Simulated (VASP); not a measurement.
# Ba3AsN (Pm-3m) in VASP: further runs

Ba3AsN is run at these levels: PBEsol; tasks: single point.

Program: VASP 6.6.1. These are calculated values, not measurements. Logs are shortened: lines on timing, memory, paths and dates and some standing lists are left out, and cuts for length are marked.

**1. The cell of the first run**

Symmetry: Pm-3m, No. 221, cubic system. The conventional cell has a = 5.469 Å, b = 5.469 Å, c = 5.469 Å, α = 90.00°, β = 90.00°, γ = 90.00°. Ba (site symmetry 4/mmm) has 2 N at 2.73 Å within 3.6 Å. As (site symmetry m-3m) has 12 Ba at 3.87 Å and 8 N at 4.74 Å within 5.1 Å. Within 3.6 Å of N (site symmetry m-3m) lie 6 Ba at 2.73 Å.

**2. Single point, PBEsol**

INCAR reads:

```
ALGO = Normal
EDIFF = 1E-6
ENCUT = 600
GGA = PS
GGA_COMPAT = F
ISIF = 2
ISMEAR = 0
LASPH = T
LCHARG = F
LREAL = F
LWAVE = F
NBANDS = 28
NELM = 120
PREC = Accurate
SIGMA = 0.01
```

KPOINTS reads:

```
k-points
0
Gamma
  4 4 4
```

POSCAR reads:

```
Ba3AsN
1.0
    5.4687765143      0.0000000000      0.0000000000
    0.0000000000      5.4687765143      0.0000000000
    0.0000000000      0.0000000000      5.4687765143
Ba As N
3 1 1
Direct
    0.0000000000      0.5000000000      0.5000000000
    0.5000000000      0.0000000000      0.5000000000
    0.5000000000      0.5000000000      0.0000000000
    0.0000000000      0.0000000000      0.0000000000
    0.5000000000      0.5000000000      0.5000000000
```

Potentials or basis: VASP PAW PBE potentials, release 64 (Ba_sv, As, N).

Run with:

```sh
cat potpaw_PBE.64/Ba_sv/POTCAR potpaw_PBE.64/As/POTCAR potpaw_PBE.64/N/POTCAR > POTCAR
mpirun -np 1 vasp_std > vasp.out
```

OUTCAR:

```text
EDIFF = 1E-6
   ENCUT = 600
   GGA = PS
   ISIF = 2
   ISMEAR = 0
   LASPH = T
   LREAL = F
   NELM = 120
   PREC = Accurate

 ion  position               nearest neighbor table
   1  0.000  0.500  0.500-   5 2.73   5 2.73   2 3.87   3 3.87   2 3.87   2 3.87   3 3.87   3 3.87
                             3 3.87   2 3.87
   2  0.500  0.000  0.500-   5 2.73   5 2.73   1 3.87   3 3.87   1 3.87   3 3.87   3 3.87   3 3.87
                             1 3.87   1 3.87
   3  0.500  0.500  0.000-   5 2.73   5 2.73   1 3.87   1 3.87   2 3.87   2 3.87   2 3.87   2 3.87
                             1 3.87   1 3.87
   4  0.000  0.000  0.000-
   5  0.500  0.500  0.500-   1 2.73   2 2.73   3 2.73   3 2.73   2 2.73   1 2.73

  LATTYP: Found a simple cubic cell.
 ALAT       =     5.4687765143

  Lattice vectors:

 A1 = (   5.4687765143,   0.0000000000,   0.0000000000)
 A2 = (   0.0000000000,   5.4687765143,   0.0000000000)
 A3 = (   0.0000000000,   0.0000000000,   5.4687765143)

Analysis of symmetry for initial positions (statically):
=====================================================================
 Subroutine PRICEL returns:
 Original cell was already a primitive cell.

 Routine SETGRP: Setting up the symmetry group for a
 simple cubic supercell.

 Subroutine GETGRP returns: Found 48 space group operations
 (whereof 48 operations were pure point group operations)
 out of a pool of 48 trial point group operations.

The static configuration has the point symmetry O_h .

Analysis of symmetry for dynamics (positions and initial velocities):
=====================================================================
 Subroutine PRICEL returns:
 Original cell was already a primitive cell.

 Routine SETGRP: Setting up the symmetry group for a
 simple cubic supercell.

 Subroutine GETGRP returns: Found 48 space group operations
 (whereof 48 operations were pure point group operations)
 out of a pool of 48 trial point group operations.

The dynamic configuration has the point symmetry O_h .

 Subroutine INISYM returns: Found 48 space group operations
 (whereof 48 operations are pure point group operations),
 and found     1 'primitive' translations

----------------------------------------------------------------------------------------

                                     Primitive cell

  volume of cell :     163.5575

  direct lattice vectors                    reciprocal lattice vectors
     5.468776514  0.000000000  0.000000000     0.182856256  0.000000000  0.000000000
     0.000000000  5.468776514  0.000000000     0.000000000  0.182856256  0.000000000
     0.000000000  0.000000000  5.468776514     0.000000000  0.000000000  0.182856256

  length of vectors
     5.468776514  5.468776514  5.468776514     0.182856256  0.182856256  0.182856256

  position of ions in fractional coordinates (direct lattice)
     0.000000000  0.500000000  0.500000000
     0.500000000  0.000000000  0.500000000
     0.500000000  0.500000000  0.000000000
     0.000000000  0.000000000  0.000000000
     0.500000000  0.500000000  0.500000000

  ion indices of the primitive-cell ions
   primitive index   ion index
                 1           1
                 2           2
                 3           3
                 4           4
                 5           5

----------------------------------------------------------------------------------------

 KPOINTS: k-points

Automatic generation of k-mesh.
 Grid dimensions read from file:
 generate k-points for:    4    4    4

 Generating k-lattice:

  Cartesian coordinates                     Fractional coordinates (reciprocal lattice)
     0.045714064  0.000000000  0.000000000     0.250000000  0.000000000  0.000000000
     0.000000000  0.045714064  0.000000000     0.000000000  0.250000000  0.000000000
     0.000000000  0.000000000  0.045714064     0.000000000  0.000000000  0.250000000

  Length of vectors
     0.045714064  0.045714064  0.045714064

  Shift w.r.t. Gamma in fractional coordinates (k-lattice)
     0.000000000  0.000000000  0.000000000

 Subroutine IBZKPT returns following result:
 ===========================================

 Found     10 irreducible k-points:

 Following reciprocal coordinates:
            Coordinates               Weight
  0.000000  0.000000  0.000000      1.000000
  0.250000  0.000000  0.000000      6.000000
  0.500000  0.000000  0.000000      3.000000
  0.250000  0.250000  0.000000     12.000000
  0.500000  0.250000  0.000000     12.000000
  0.500000  0.500000  0.000000      3.000000
  0.250000  0.250000  0.250000      8.000000
  0.500000  0.250000  0.250000     12.000000
  0.500000  0.500000  0.250000      6.000000
  0.500000  0.500000  0.500000      1.000000
   k-points           NKPTS =     10   k-points in BZ     NKDIM =     10   number of bands    NBANDS=     28
   number of dos      NEDOS =    301   number of ions     NIONS =      5
   total plane-waves  NPLWV = 110592
   dimension x,y,z NGX =    48 NGY =   48 NGZ =   48
   dimension x,y,z NGXF=    96 NGYF=   96 NGZF=   96
   ions per type =               3   1   1
   NGX,Y,Z   is equivalent  to a cutoff of  14.59, 14.59, 14.59 a.u.
   NGXF,Y,Z  is equivalent  to a cutoff of  29.18, 29.18, 29.18 a.u.
 SYSTEM =  unknown system
   PREC   = accura    normal or accurate (medium, high low for compatibility)
   ISTART =      0    job   : 0-new  1-cont  2-samecut
   ICHARG =      2    charge: 1-file 2-atom 10-const
   ISPIN  =      1    spin polarized calculation?
   LNONCOLLINEAR =      F non collinear calculations
   LSORBIT =      F    spin-orbit coupling
   LASPH  =      T    aspherical Exc in radial PAW
   ENCUT  =  600.0 eV  44.10 Ry    6.64 a.u.  10.92 10.92 10.92*2*pi/ulx,y,z
   NELM   =    120;   NELMIN=  2; NELMDL= -5     # of ELM steps
   EDIFF  = 0.1E-05   stopping-criterion for ELM
   LREAL  =      F    real-space projection
   EDIFFG = 0.1E-04   stopping-criterion for IOM
   NSW    =      0    number of steps for IOM
   IBRION =     -1    ionic relax: 0-MD 1-quasi-New 2-CG
   NFREE  =      0    steps in history (QN), initial steepest desc. (CG)
   ISIF   =      2    stress and relaxation
   ISYM   =      2    0-nonsym 1-usesym 2-fastsym
   POTIM  = 0.5000    time-step for ionic-motion
   TEBEG  =    0.0;   TEEND  =   0.0 temperature during run
   PSTRESS=    0.0 pullay stress
   NELECT =      40.0000    total number of electrons
   NUPDOWN=      -1.0000    fix difference up-down
   EMIN   =  10.00;   EMAX   =-10.00  energy-range for DOS
   EFERMI =   0.00;   METHOD = LEGACY
   ISMEAR =     0;   SIGMA  =   0.01  broadening in eV -4-tet -1-fermi 0-gaus
   EFERMI_NEDOS =   21; number of points for ismear=-14 and -15
   IALGO  =     38    algorithm
   IMIX   =      4    mixing-type and parameters
     AMIX     =   0.40;   BMIX     =  1.00
     AMIX_MAG =   1.60;   BMIX_MAG =  1.00
  volume/ion in A,a.u.               =      32.71       220.75
  Fermi-wavevector in a.u.,A,eV,Ry     =   1.023775  1.934655 14.260482  1.048116
  Thomas-Fermi vector in A             =   2.157527
   LORBIT       =      0    0 simple, 1 ext, 2 COOP (PROOUT), +10 PAW based schemes
   GGA     = PS    functional components
   LHFCALC =     F    Hartree Fock is set to
   AEXX    =    0.0000 exact exchange contribution
   IVDW    =     0    specifies the selected vdW correction
   LEPSILON=     F    determine dielectric tensor
   LRPA    =     F    only Hartree local field effects (RPA)
 non-spin polarized calculation
 Gauss-broadening in eV      SIGMA  =   0.01
  energy-cutoff  :      600.00
  volume of cell :      163.56
 maximum number of plane-waves:      5520
 NGX is ok and might be reduce to    48
   NGX = 21   NGY = 21   NGZ = 21

 number of electron      39.9999998 magnetization

 Free energy of the ion-electron system (eV)
  ---------------------------------------------------
  ext. energy  EPLUGINS =         0.00000000
  ---------------------------------------------------
  free energy    TOTEN  =       -23.64814432 eV

  energy without entropy =      -23.64790329  energy(sigma->0) =      -23.64802381

 E-fermi :   2.7381     XC(G=0):  -8.9299

 val. band max:        2.6769851689   @ k =   0.0000   0.0000   0.0000
 cond. band min:       2.7411314332   @ k =   0.0000   0.0000   0.0000
 fundamental gap:      0.0641462643
 Fermi energy:         2.7380857325

 k-point     1 :       0.0000    0.0000    0.0000
  band No.  band energies     occupation
      1     -25.3246      2.00000
      2     -25.0786      2.00000
      3     -25.0786      2.00000
      4     -11.0408      2.00000
      5     -11.0408      2.00000
      6     -11.0408      2.00000
[... 20 lines left out ...]
     27       6.4458      0.00000
     28       6.4458      0.00000

 k-point     2 :       0.2500    0.0000    0.0000
  band No.  band energies     occupation
      1     -25.2935      2.00000
      2     -25.1097      2.00000
      3     -25.0781      2.00000
      4     -11.0834      2.00000
      5     -10.9563      2.00000
      6     -10.9563      2.00000
[... 20 lines left out ...]
     27       5.8165      0.00000
     28       7.0061      0.00000

 k-point     3 :       0.5000    0.0000    0.0000
  band No.  band energies     occupation
      1     -25.2437      2.00000
      2     -25.1595      2.00000
      3     -25.0777      2.00000
      4     -11.1155      2.00000
      5     -10.8327      2.00000
      6     -10.8327      2.00000
[... 20 lines left out ...]
     27       5.8042      0.00000
     28       6.4198      0.00000

 k-point     4 :       0.2500    0.2500    0.0000
  band No.  band energies     occupation
      1     -25.2657      2.00000
      2     -25.1187      2.00000
      3     -25.0958      2.00000
      4     -11.3857      2.00000
      5     -10.8678      2.00000
      6     -10.7588      2.00000
[... 20 lines left out ...]
     27       6.2110      0.00000
     28       6.9002      0.00000

 k-point     5 :       0.5000    0.2500    0.0000
  band No.  band energies     occupation
      1     -25.2188      2.00000
      2     -25.1589      2.00000
      3     -25.1014      2.00000
      4     -11.5576      2.00000
      5     -10.9190      2.00000
      6     -10.7295      2.00000
[... 20 lines left out ...]
     27       6.3912      0.00000
     28       6.4435      0.00000

 k-point     6 :       0.5000    0.5000    0.0000
  band No.  band energies     occupation
      1     -25.1608      2.00000
      2     -25.1582      2.00000
      3     -25.1582      2.00000
      4     -11.7956      2.00000
      5     -11.0462      2.00000
      6     -10.5590      2.00000
[... 20 lines left out ...]
     27       6.2661      0.00000
     28       6.2757      0.00000

 k-point     7 :       0.2500    0.2500    0.2500
  band No.  band energies     occupation
      1     -25.2420      2.00000
      2     -25.1182      2.00000
      3     -25.1182      2.00000
      4     -11.6882      2.00000
      5     -10.8100      2.00000
      6     -10.7938      2.00000
[... 20 lines left out ...]
     27       6.5076      0.00000
     28       6.5077      0.00000

 k-point     8 :       0.5000    0.2500    0.2500
  band No.  band energies     occupation
      1     -25.2007      2.00000
      2     -25.1582      2.00000
      3     -25.1176      2.00000
      4     -11.8868      2.00000
      5     -10.9310      2.00000
      6     -10.8489      2.00000
[... 20 lines left out ...]
     27       6.3329      0.00000
     28       6.6657      0.00000

 k-point     9 :       0.5000    0.5000    0.2500
  band No.  band energies     occupation
      1     -25.1588      2.00000
      2     -25.1575      2.00000
      3     -25.1575      2.00000
      4     -12.1084      2.00000
      5     -11.0279      2.00000
      6     -10.8736      2.00000
[... 20 lines left out ...]
     27       5.5570      0.00000
     28       6.5248      0.00000

 k-point    10 :       0.5000    0.5000    0.5000
  band No.  band energies     occupation
      1     -25.1568      2.00000
      2     -25.1568      2.00000
      3     -25.1568      2.00000
      4     -12.3320      2.00000
      5     -11.0093      2.00000
      6     -11.0093      2.00000
[... 20 lines left out ...]
     27       5.1768      0.00000
     28       7.0820      0.00000

------------------------ aborting loop because EDIFF is reached ----------------------------------------

  FORCE on cell =-STRESS in cart. coord.  units (eV):
  Direction    XX          YY          ZZ          XY          YZ          ZX
  --------------------------------------------------------------------------------------
  -------------------------------------------------------------------------------------
  Total       -1.6546196     -1.6546196     -1.6546196      0.0000000      0.0000000     -0.0000000
  in kB      -16.2083279    -16.2083279    -16.2083279      0.0000000      0.0000000     -0.0000000
  external PRESSURE =     -16.2083279 kB  Pullay stress =       0.0000000 kB

 VOLUME and BASIS-vectors are now :
 -----------------------------------------------------------------------------
  energy-cutoff  :      600.00
  volume of cell :      163.56
      direct lattice vectors                 reciprocal lattice vectors
     5.468776514  0.000000000  0.000000000     0.182856256  0.000000000  0.000000000
     0.000000000  5.468776514  0.000000000     0.000000000  0.182856256  0.000000000
     0.000000000  0.000000000  5.468776514     0.000000000  0.000000000  0.182856256

 POSITION                                       TOTAL-FORCE (eV/Angst)
 -----------------------------------------------------------------------------------
      0.00000      2.73439      2.73439         0.000000      0.000000      0.000000
      2.73439      0.00000      2.73439         0.000000      0.000000      0.000000
      2.73439      2.73439      0.00000         0.000000      0.000000      0.000000
      0.00000      0.00000      0.00000         0.000000      0.000000      0.000000
      2.73439      2.73439      2.73439         0.000000      0.000000      0.000000
 -----------------------------------------------------------------------------------
    total drift:                                0.000000     -0.000000     -0.000000

  FREE ENERGIE OF THE ION-ELECTRON SYSTEM (eV)
  ---------------------------------------------------
  free  energy   TOTEN  =       -23.6481443245 eV

  energy  without entropy=      -23.6479032897  energy(sigma->0) =      -23.64802381
```

It took 2.4 min on 1 thread of Intel Xeon 8481C, shared host; peak memory 0.34 GiB.

What came out:

| Item | Value |
| --- | --- |
| Free energy | -23.6481 eV |
| Pressure | -1.6 GPa |
| Band gap on the k mesh | zero (filled and empty bands touch) |

Levels at points of the mesh, in eV from the Fermi level:
```tsv
k point	band 17	band 18	band 19	band 20	band 21	band 22	band 23	band 24
(0.00, 0.00, 0.00)	-0.71	-0.06	-0.06	0.00	0.00	0.00	0.21	0.42
(0.50, 0.00, 0.00)	-1.29	-1.29	-0.32	-0.32	0.91	1.35	1.60	2.07
(0.50, 0.50, 0.00)	-1.68	-1.67	-1.67	-0.64	2.18	2.18	2.56	2.56
(0.50, 0.50, 0.50)	-2.51	-1.06	-1.06	-1.06	1.44	1.53	1.53	1.53
```

Caveat: semilocal functionals underestimate gaps, and a narrow one can read as zero; the PAW data sets were made with another functional, which shifts forces and pressure a little; spin-orbit coupling is left out, which moves the levels of the heavy elements.

[end of part 1 of 2]

The gap in the log of VASP goes by the Fermi energy; the results here count the filled bands.